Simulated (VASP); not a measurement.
# CsZn4P3 (P4/mmm) in VASP: single point with r2SCAN

Aim: the single point of CsZn4P3 with r2SCAN.

Program: VASP 6.6.1. These are calculated values, not measurements. Logs are shortened: lines on timing, memory, paths and dates and some standing lists are left out, and cuts for length are marked.

## Step 1: The cell of the first run

The structure is tetragonal, space group P4/mmm (No. 123). Conventional cell: a = 4.070 Å, b = 4.070 Å, c = 10.295 Å, α = 90.00°, β = 90.00°, γ = 90.00°. Cs (site symmetry 4/mmm) has 8 P at 3.68 Å and 4 Cs at 4.07 Å and 8 Zn at 4.11 Å within 4.8 Å. Within 3.2 Å of P (site symmetry 4mm) lie 4 Zn at 2.40 Å. Within 3.4 Å of P (site symmetry 4/mmm) lie 8 Zn at 2.58 Å. Zn (site symmetry 2mm) has 4 P at 2.40 to 2.58 Å and 5 Zn at 2.88 to 3.16 Å within 3.2 Å.

## Step 2: Single point, r2SCAN

POSCAR reads:

```
CsZn4P3
1.0
    4.0704420000      0.0000000000      0.0000000000
    0.0000000000      4.0704420000      0.0000000000
    0.0000000000      0.0000000000     10.2950220000
Cs P Zn
1 3 4
Direct
    0.0000000000      0.0000000000      0.5000000000
    0.5000000000      0.5000000000      0.2777100000
    0.5000000000      0.5000000000      0.7222900000
    0.0000000000      0.0000000000      0.0000000000
    0.0000000000      0.5000000000      0.1533900000
    0.5000000000      0.0000000000      0.1533900000
    0.0000000000      0.5000000000      0.8466100000
    0.5000000000      0.0000000000      0.8466100000
```

INCAR.step1 reads:

```
SYSTEM = CsZn4P3
ALGO = Normal ; EDIFF = 1E-4
ENCUT = 520 ; GGA = PE
ISMEAR = 1 ; LASPH = .True.
LCHARG = .False. ; LREAL = .False.
LWAVE = .True. ; NBANDS = 46
NELM = 100 ; PREC = Accurate
SIGMA = 0.0307
```

INCAR.step2 reads:

```
SYSTEM = CsZn4P3
ALGO = Normal ; EDIFF = 1E-7
ENCUT = 520 ; ISIF = 2
ISMEAR = 1 ; ISTART = 1
LASPH = .True. ; LCHARG = .False.
LMIXTAU = .True. ; LREAL = .False.
LWAVE = .False. ; METAGGA = R2SCAN
NBANDS = 46 ; NELM = 100
PREC = Accurate ; SIGMA = 0.0307
```

KPOINTS reads:

```
k-points
0
Gamma
  6 6 4
  0 0 0
```

Potentials or basis: VASP PAW PBE potentials, release 64 (Cs_sv, P, Zn).

On the command line:

```
cat potpaw_PBE.64/Cs_sv/POTCAR potpaw_PBE.64/P/POTCAR potpaw_PBE.64/Zn/POTCAR > POTCAR
cp INCAR.step1 INCAR
mpirun -np 1 vasp_std > vasp.out
cp INCAR.step2 INCAR
mpirun -np 1 vasp_std > vasp.out
```

OUTCAR:

```text
SYSTEM = CsZn4P3
   EDIFF = 1E-7
   ENCUT = 520
   ISIF = 2
   ISMEAR = 1
   ISTART = 1
   LASPH = .True.
   LREAL = .False.
   METAGGA = R2SCAN
   NELM = 100
   PREC = Accurate

 ion  position               nearest neighbor table
   1  0.000  0.000  0.500-
   2  0.500  0.500  0.278-   5 2.40   6 2.40   6 2.40   5 2.40
   3  0.500  0.500  0.722-   7 2.40   8 2.40   8 2.40   7 2.40
   4  0.000  0.000  0.000-   5 2.58   6 2.58   7 2.58   8 2.58   5 2.58   7 2.58   6 2.58   8 2.58

   5  0.000  0.500  0.153-   2 2.40   2 2.40   4 2.58   4 2.58   6 2.88   6 2.88   6 2.88   6 2.88

   6  0.500  0.000  0.153-   2 2.40   2 2.40   4 2.58   4 2.58   5 2.88   5 2.88   5 2.88   5 2.88

   7  0.000  0.500  0.847-   3 2.40   3 2.40   4 2.58   4 2.58   8 2.88   8 2.88   8 2.88   8 2.88

   8  0.500  0.000  0.847-   3 2.40   3 2.40   4 2.58   4 2.58   7 2.88   7 2.88   7 2.88   7 2.88

  LATTYP: Found a simple tetragonal cell.
 ALAT       =     4.0704420000
 C/A-ratio  =     2.5292147634

  Lattice vectors:

 A1 = (   4.0704420000,   0.0000000000,   0.0000000000)
 A2 = (   0.0000000000,   4.0704420000,   0.0000000000)
 A3 = (   0.0000000000,   0.0000000000,  10.2950220000)

Analysis of symmetry for initial positions (statically):
=====================================================================
 Subroutine PRICEL returns:
 Original cell was already a primitive cell.

 Routine SETGRP: Setting up the symmetry group for a
 simple tetragonal supercell.

 Subroutine GETGRP returns: Found 16 space group operations
 (whereof 16 operations were pure point group operations)
 out of a pool of 16 trial point group operations.

The static configuration has the point symmetry D_4h.

Analysis of symmetry for dynamics (positions and initial velocities):
=====================================================================
 Subroutine PRICEL returns:
 Original cell was already a primitive cell.

 Routine SETGRP: Setting up the symmetry group for a
 simple tetragonal supercell.

 Subroutine GETGRP returns: Found 16 space group operations
 (whereof 16 operations were pure point group operations)
 out of a pool of 16 trial point group operations.

The dynamic configuration has the point symmetry D_4h.

 Subroutine INISYM returns: Found 16 space group operations
 (whereof 16 operations are pure point group operations),
 and found     1 'primitive' translations

----------------------------------------------------------------------------------------

                                     Primitive cell

  volume of cell :     170.5731

  direct lattice vectors                    reciprocal lattice vectors
     4.070442000  0.000000000  0.000000000     0.245673566  0.000000000  0.000000000
     0.000000000  4.070442000  0.000000000     0.000000000  0.245673566  0.000000000
     0.000000000  0.000000000 10.295022000     0.000000000  0.000000000  0.097134324

  length of vectors
     4.070442000  4.070442000 10.295022000     0.245673566  0.245673566  0.097134324

  position of ions in fractional coordinates (direct lattice)
     0.000000000  0.000000000  0.500000000
     0.500000000  0.500000000  0.277710000
     0.500000000  0.500000000  0.722290000
     0.000000000  0.000000000  0.000000000
     0.000000000  0.500000000  0.153390000
     0.500000000  0.000000000  0.153390000
     0.000000000  0.500000000  0.846610000
     0.500000000  0.000000000  0.846610000

  ion indices of the primitive-cell ions
   primitive index   ion index
                 1           1
                 2           2
                 3           3
                 4           4
                 5           5
                 6           6
                 7           7
                 8           8

----------------------------------------------------------------------------------------

 KPOINTS: k-points

Automatic generation of k-mesh.
 Grid dimensions read from file:
 generate k-points for:    6    6    4

 Generating k-lattice:

  Cartesian coordinates                     Fractional coordinates (reciprocal lattice)
     0.040945594  0.000000000  0.000000000     0.166666667  0.000000000  0.000000000
     0.000000000  0.040945594  0.000000000     0.000000000  0.166666667  0.000000000
     0.000000000  0.000000000  0.024283581     0.000000000  0.000000000  0.250000000

  Length of vectors
     0.040945594  0.040945594  0.024283581

  Shift w.r.t. Gamma in fractional coordinates (k-lattice)
     0.000000000  0.000000000  0.000000000

 Subroutine IBZKPT returns following result:
 ===========================================

 Found     30 irreducible k-points:

 Following reciprocal coordinates:
            Coordinates               Weight
  0.000000  0.000000  0.000000      1.000000
  0.166667  0.000000  0.000000      4.000000
  0.333333  0.000000  0.000000      4.000000
  0.500000  0.000000  0.000000      2.000000
  0.166667  0.166667  0.000000      4.000000
  0.333333  0.166667  0.000000      8.000000
[... 16 lines left out ...]
  0.333333  0.000000  0.500000      4.000000
  0.500000  0.000000  0.500000      2.000000
 [... further k-points ...]
   k-points           NKPTS =     30   k-points in BZ     NKDIM =     30   number of bands    NBANDS=     46
   number of dos      NEDOS =    301   number of ions     NIONS =      8
   total plane-waves  NPLWV =  72000
   dimension x,y,z NGX =    30 NGY =   30 NGZ =   80
   dimension x,y,z NGXF=    60 NGYF=   60 NGZF=  160
   ions per type =               1   3   4
   NGX,Y,Z   is equivalent  to a cutoff of  12.25, 12.25, 12.92 a.u.
   NGXF,Y,Z  is equivalent  to a cutoff of  24.51, 24.51, 25.84 a.u.
 SYSTEM =  CsZn4P3
   PREC   = accura    normal or accurate (medium, high low for compatibility)
   ISTART =      1    job   : 0-new  1-cont  2-samecut
   ICHARG =      0    charge: 1-file 2-atom 10-const
   ISPIN  =      1    spin polarized calculation?
   LNONCOLLINEAR =      F non collinear calculations
   LSORBIT =      F    spin-orbit coupling
   LASPH  =      T    aspherical Exc in radial PAW
   ENCUT  =  520.0 eV  38.22 Ry    6.18 a.u.   7.57  7.57 19.14*2*pi/ulx,y,z
   NELM   =    100;   NELMIN=  2; NELMDL=  0     # of ELM steps
   EDIFF  = 0.1E-06   stopping-criterion for ELM
   LREAL  =      F    real-space projection
   EDIFFG = 0.1E-05   stopping-criterion for IOM
   NSW    =      0    number of steps for IOM
   IBRION =     -1    ionic relax: 0-MD 1-quasi-New 2-CG
   NFREE  =      0    steps in history (QN), initial steepest desc. (CG)
   ISIF   =      2    stress and relaxation
   ISYM   =      2    0-nonsym 1-usesym 2-fastsym
   POTIM  = 0.5000    time-step for ionic-motion
   TEBEG  =    0.0;   TEEND  =   0.0 temperature during run
   PSTRESS=    0.0 pullay stress
   NELECT =      72.0000    total number of electrons
   NUPDOWN=      -1.0000    fix difference up-down
   EMIN   =  10.00;   EMAX   =-10.00  energy-range for DOS
   EFERMI =   0.00;   METHOD = LEGACY
   ISMEAR =     1;   SIGMA  =   0.03  broadening in eV -4-tet -1-fermi 0-gaus
   EFERMI_NEDOS =   21; number of points for ismear=-14 and -15
   IALGO  =     38    algorithm
   IMIX   =      4    mixing-type and parameters
     AMIX     =   0.40;   BMIX     =  1.00
     AMIX_MAG =   1.60;   BMIX_MAG =  1.00
  volume/ion in A,a.u.               =      21.32       143.89
  Fermi-wavevector in a.u.,A,eV,Ry     =   1.228049  2.320675 20.518989  1.508103
  Thomas-Fermi vector in A             =   2.362989
   LORBIT       =      0    0 simple, 1 ext, 2 COOP (PROOUT), +10 PAW based schemes
   METAGGA = R2SCAN    functional components
   LHFCALC =     F    Hartree Fock is set to
   AEXX    =    0.0000 exact exchange contribution
   IVDW    =     0    specifies the selected vdW correction
   LEPSILON=     F    determine dielectric tensor
   LRPA    =     F    only Hartree local field effects (RPA)
 non-spin polarized calculation
 Methfessel and Paxton  Order N= 1 SIGMA  =   0.03
  energy-cutoff  :      520.00
  volume of cell :      170.57
 maximum number of plane-waves:      4624
   NGX = 15   NGY = 15   NGZ = 39

 number of electron      72.0000041 magnetization

 Free energy of the ion-electron system (eV)
  ---------------------------------------------------
  ext. energy  EPLUGINS =         0.00000000
  ---------------------------------------------------
  free energy    TOTEN  =       -90.82630419 eV

  energy without entropy =      -90.82634791  energy(sigma->0) =      -90.82631876

 E-fermi :   3.2200     XC(G=0): -10.3618

 val. band max:        3.1960218143   @ k =   0.0000   0.0000   0.0000
 cond. band min:       3.5834414018   @ k =   0.0000   0.0000   0.0000
 fundamental gap:      0.3874195875
 Fermi energy:         3.2199694940

 k-point     1 :       0.0000    0.0000    0.0000
  band No.  band energies     occupation
      1     -19.4317      2.00000
      2      -9.3793      2.00000
      3      -8.4712      2.00000
      4      -7.6095      2.00000
      5      -5.8496      2.00000
      6      -5.5003      2.00000
[... 38 lines left out ...]
     45       7.9057      0.00000
     46       8.4006      0.00000

 k-point     2 :       0.1667    0.0000    0.0000
  band No.  band energies     occupation
      1     -19.4098      2.00000
      2      -9.2088      2.00000
      3      -8.3192      2.00000
      4      -7.6265      2.00000
      5      -5.8410      2.00000
      6      -5.7451      2.00000
[... 38 lines left out ...]
     45       8.1172      0.00000
     46       8.6384      0.00000

 k-point     3 :       0.3333    0.0000    0.0000
  band No.  band energies     occupation
      1     -19.3653      2.00000
      2      -8.7681      2.00000
      3      -7.9539      2.00000
      4      -7.7598      2.00000
      5      -6.1136      2.00000
      6      -5.8904      2.00000
[... 1018 lines left out ...]
     45       8.9860      0.00000
     46       9.0274      0.00000

 k-point    24 :       0.5000    0.0000    0.5000
  band No.  band energies     occupation
      1     -19.3426      2.00000
      2      -8.3965      2.00000
      3      -7.9265      2.00000
      4      -7.7838      2.00000
      5      -6.2364      2.00000
      6      -5.9585      2.00000
[... 38 lines left out ...]
     45       8.5814      0.00000
     46       8.7043      0.00000

 [... further k-points ...]

------------------------ aborting loop because EDIFF is reached ----------------------------------------

  FORCE on cell =-STRESS in cart. coord.  units (eV):
  Direction    XX          YY          ZZ          XY          YZ          ZX
  --------------------------------------------------------------------------------------
  -------------------------------------------------------------------------------------
  Total       -0.4185513     -0.4185513      0.0073990      0.0000000      0.0000000     -0.0000000
  in kB       -3.9314147     -3.9314147      0.0694982      0.0000000      0.0000000     -0.0000000
  external PRESSURE =      -2.5977771 kB  Pullay stress =       0.0000000 kB

 VOLUME and BASIS-vectors are now :
 -----------------------------------------------------------------------------
  energy-cutoff  :      520.00
  volume of cell :      170.57
      direct lattice vectors                 reciprocal lattice vectors
     4.070442000  0.000000000  0.000000000     0.245673566  0.000000000  0.000000000
     0.000000000  4.070442000  0.000000000     0.000000000  0.245673566  0.000000000
     0.000000000  0.000000000 10.295022000     0.000000000  0.000000000  0.097134324

 POSITION                                       TOTAL-FORCE (eV/Angst)
 -----------------------------------------------------------------------------------
      0.00000      0.00000      5.14751         0.000000      0.000000      0.000000
      2.03522      2.03522      2.85903         0.000000     -0.000000     -0.225461
      2.03522      2.03522      7.43599        -0.000000      0.000000      0.225461
      0.00000      0.00000      0.00000         0.000000      0.000000      0.000000
      0.00000      2.03522      1.57915        -0.000000      0.000000      0.024026
      2.03522      0.00000      1.57915         0.000000      0.000000      0.024026
      0.00000      2.03522      8.71587         0.000000     -0.000000     -0.024026
      2.03522      0.00000      8.71587        -0.000000     -0.000000     -0.024026
 -----------------------------------------------------------------------------------
    total drift:                                0.000000     -0.000000     -0.000000

  FREE ENERGIE OF THE ION-ELECTRON SYSTEM (eV)
  ---------------------------------------------------
  free  energy   TOTEN  =       -90.8263041880 eV

  energy  without entropy=      -90.8263479067  energy(sigma->0) =      -90.82631876
```

It took 18 min on 1 thread of Intel Xeon Platinum 8259CL at 2.50GHz (Skylake/Cascade Lake), shared host; peak memory 0.41 GiB.

What came out:

```yaml
Free_energy: -90.8263 eV
Pressure: -0.3 GPa
Largest_force: 0.225 eV/Å
Band_gap_on_the_k_mesh: 0.39 eV
```

Forces in eV/Å, atoms in the order of the input:
```
Cs   0.000  0.000  0.000
P    0.000  0.000 -0.225
P    0.000  0.000  0.225
P    0.000  0.000  0.000
Zn   0.000  0.000  0.024
Zn   0.000  0.000  0.024
Zn   0.000  0.000 -0.024
Zn   0.000  0.000 -0.024
```

Stress tensor (GPa, compression positive):
```
-0.39  0.00  0.00
 0.00 -0.39  0.00
 0.00  0.00  0.01
```

Levels at points of the mesh, in eV from the valence-band top:
| k point | band 34 | band 35 | band 36 | band 37 | band 38 | band 39 |
| --- | --- | --- | --- | --- | --- | --- |
| (0.00, 0.00, 0.00) | -0.03 | 0.00 | 0.00 | 0.39 | 1.57 | 2.05 |
| (0.50, 0.00, 0.00) | -0.96 | -0.88 | -0.76 | 1.54 | 1.99 | 3.18 |
| (0.50, 0.50, 0.00) | -2.71 | -2.71 | -1.86 | 1.20 | 1.70 | 1.70 |
| (0.00, 0.00, 0.50) | -0.79 | -0.09 | -0.09 | 0.42 | 1.74 | 2.02 |
| (0.50, 0.00, 0.50) | -0.90 | -0.89 | -0.83 | 1.82 | 2.27 | 2.95 |
| (0.50, 0.50, 0.50) | -2.96 | -2.49 | -2.32 | 1.65 | 2.21 | 2.21 |

Caveat: semilocal functionals underestimate gaps, and a narrow one can read as zero; the PAW data sets were made with another functional, which shifts forces and pressure a little; spin-orbit coupling is left out, which moves the levels of the heavy elements.
